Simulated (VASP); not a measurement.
## Mg (Magnesium): pressure against volume, fitted and tested on a withheld row

System: Mg (Magnesium), 2 Mg in the cell, space group P6_3/mmc. From the study “Mg (Magnesium): structure and properties in VASP”.

Method: PBE with D3(BJ); plane waves and PAW (Mg) (VASP 6.6.1). Settings shared by all rows: PAW datasets (Mg), PAW release PBE 64, 10×10×5 k-mesh, ENCUT 400 eV, ISMEAR 1, SIGMA 0.2 eV. The k-sampling is coarse for a metal, so the Fermi level, pressures and the shape of the cell carry errors. Modes at Γ alone can't show that the crystal is stable at other wave vectors. All values are for a static lattice at zero temperature.

Each row is one run; the cell is scaled evenly and the fractional positions agree within 0.0002.

Computed values, one withheld:

```tsv
volume (Å³/atom)	pressure (GPa)
20.422	2.803
20.856	1.770
21.291	0.835
21.725	-0.010
22.16	-0.775
22.594	-1.468
23.029	?
```

Q: What pressure should the row at volume = 23.029 Å³/atom hold? Fit a suitable law to the other rows.

**Law.** The bulk modulus is B = −dP/d ln V, and it changes with volume, so the pressure is fitted as a parabola in u = ln(V/21.725). In symbols, P = c0 + c1 u + c2 u², with pressure in GPa.

**Fit.** Least squares on 6 rows gives c0 = -0.011422, c1 = -40.3329 and c2 = 83.0142.

```tsv
volume (Å³/atom)	u	computed	fit	computed − fit
20.422	-0.061851	2.803	2.8008	0.0022
20.856	-0.040822	1.770	1.7734	-0.0034
21.291	-0.020179	0.835	0.8363	-0.0013
21.725	0	-0.010	-0.0114	0.0014
22.16	0.019825	-0.775	-0.7784	0.0034
22.594	0.039221	-1.468	-1.4656	-0.0024
```

At V = 21.725, where u = 0, the slope gives B = −dP/d ln V = 40.3 GPa. The fit crosses zero pressure at u = -2.8e-4, V = 21.72 Å³/atom.

Shape and fractional positions are held, so this modulus can lie above that of a cell free to relax.

**Prediction.** At volume = 23.029 Å³/atom, u = 0.058291, so the law predicts -2.0804 GPa. The computed value is -2.094 GPa, 0.0136 below the prediction (0.7 % of it). The row lies beyond the fitted rows, so this is an extrapolation. The miss is 5.5 times the rms residual of the fit, 0.0025.

Measured cost of this study's runs, whether or not they are used above (VASP, SCF, PBE+D3(BJ), Mg, 2 atoms, k-mesh 10×10×5, cutoff 400 eV): 6 runs, 2 to 2.4 s each, on 2 MPI ranks of Intel Xeon 6975P-C (Granite Rapids), shared host.

[Lines on the potential files, build, host, timing and source positions are cut from VASP's logs without a mark.]

[Logs are printed without paths, hosts, clocks, repeated set-up lines and the standing remarks that a program may print on its own settings, such as how far it seeks lower states.]

[Hosts, paths, dates, database ids (printed as entryN), source tags and the programs' standing remarks are cut or masked in the printed files.]

[A measured line is paired with the nearest computed mode of its activity, which favours agreement.]

[In band tables of VASP the shares of atoms and orbitals are scaled to a sum of 1 inside the atoms' spheres.]
